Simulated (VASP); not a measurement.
## Nb: energy above the fitted minimum against volume, fitted and tested on a withheld row

System: Nb, 1 Nb in the cell, space group Im-3m. From the study “Nb with PBEsol: from relaxation to properties”.

Method: Birch-Murnaghan fit, PBEsol; plane waves and PAW (VASP 6.6.1). Spin-orbit coupling is left out; it would split some degenerate bands. The k-sampling is coarse for a metal, so the Fermi level, pressures and the shape of the cell carry errors. All values are for a static lattice at zero temperature.

Computed values, one withheld:

```csv
volume (Å³/atom),energy above the fitted minimum (eV/atom)
16.348,0.04408
16.695,?
17.043,0.00653
17.391,0.00047
17.739,0.00171
18.087,0.01017
18.434,0.02527
```

**Question.** Choose a law, fit it, and give the withheld energy above the fitted minimum (volume = 16.695 Å³/atom).

**Law.** Energy against volume follows the Birch–Murnaghan form, which is a polynomial in the Eulerian strain: third order, a cubic in t = (V/17.391)^(−2/3) − 1. In symbols, E = c0 + c1 t + c2 t² + c3 t³, with energy above the fitted minimum in eV/atom.

**Fit.** Least squares on 6 rows gives c0 = 3.6125e-4, c1 = 0.175585, c2 = 21.1651 and c3 = -15.8394.

```csv
volume (Å³/atom),t,computed,fit,computed − fit
16.348,0.042093,0.04408,0.044072,0.000008
17.043,0.013567,0.00653,0.006599,-0.000069
17.391,0,0.00047,0.000361,0.000109
17.739,-0.013122,0.00171,0.001737,-0.000027
18.087,-0.025821,0.01017,0.010212,-0.000042
18.434,-0.038085,0.02527,0.025249,0.000021
```

The slope vanishes at t = -0.004129, so the minimum lies at V = 17.391 × (1 + t)^(−3/2) = 17.5 Å³/atom. There B = V d²E/dV² = (4/9)(1 + t)² (d²E/dt²) / V = 172 GPa.

**Prediction.** At volume = 16.695 Å³/atom, t = 0.027603, so the law predicts 0.021001 eV/atom. The computed value is 0.02079 eV/atom, 0.000211 below the prediction. The row lies between fitted rows, so this is an interpolation. The miss is 3.7 times the rms residual of the fit, 0.000057.

Measured cost of this study's runs, whether or not they are used above (VASP, PBEsol, Nb, 1 atom, cutoff 400 eV), all on 2 MPI ranks of AMD EPYC 7R43 (Zen 3), shared host:

| run | k-mesh | runs | wall time |
| --- | --- | --- | --- |
| cell relaxation | 9×9×9 | 1 | 21 s |
| cell relaxation | 10×10×10 | 1 | 9.2 s |
| SCF | 10×10×10 | 8 | 6.8 to 8.8 s each |
| SCF and bands | 10×10×10 | 1 | 18 s |
| SCF and DOS | 14×14×14 | 1 | 20 s |

[Lines on the potential files, build, host, timing and source positions are cut from VASP's logs without a mark.]

[Logs are printed without paths, hosts, clocks, repeated set-up lines and the standing remarks that a program may print on its own settings, such as how far it seeks lower states.]

[Hosts, paths, dates, database ids (printed as entryN), source tags and the programs' standing remarks are cut or masked in the printed files.]

[A measured line is paired with the nearest computed mode of its activity, which favours agreement.]

[In band tables of VASP the shares of atoms and orbitals are scaled to a sum of 1 inside the atoms' spheres.]
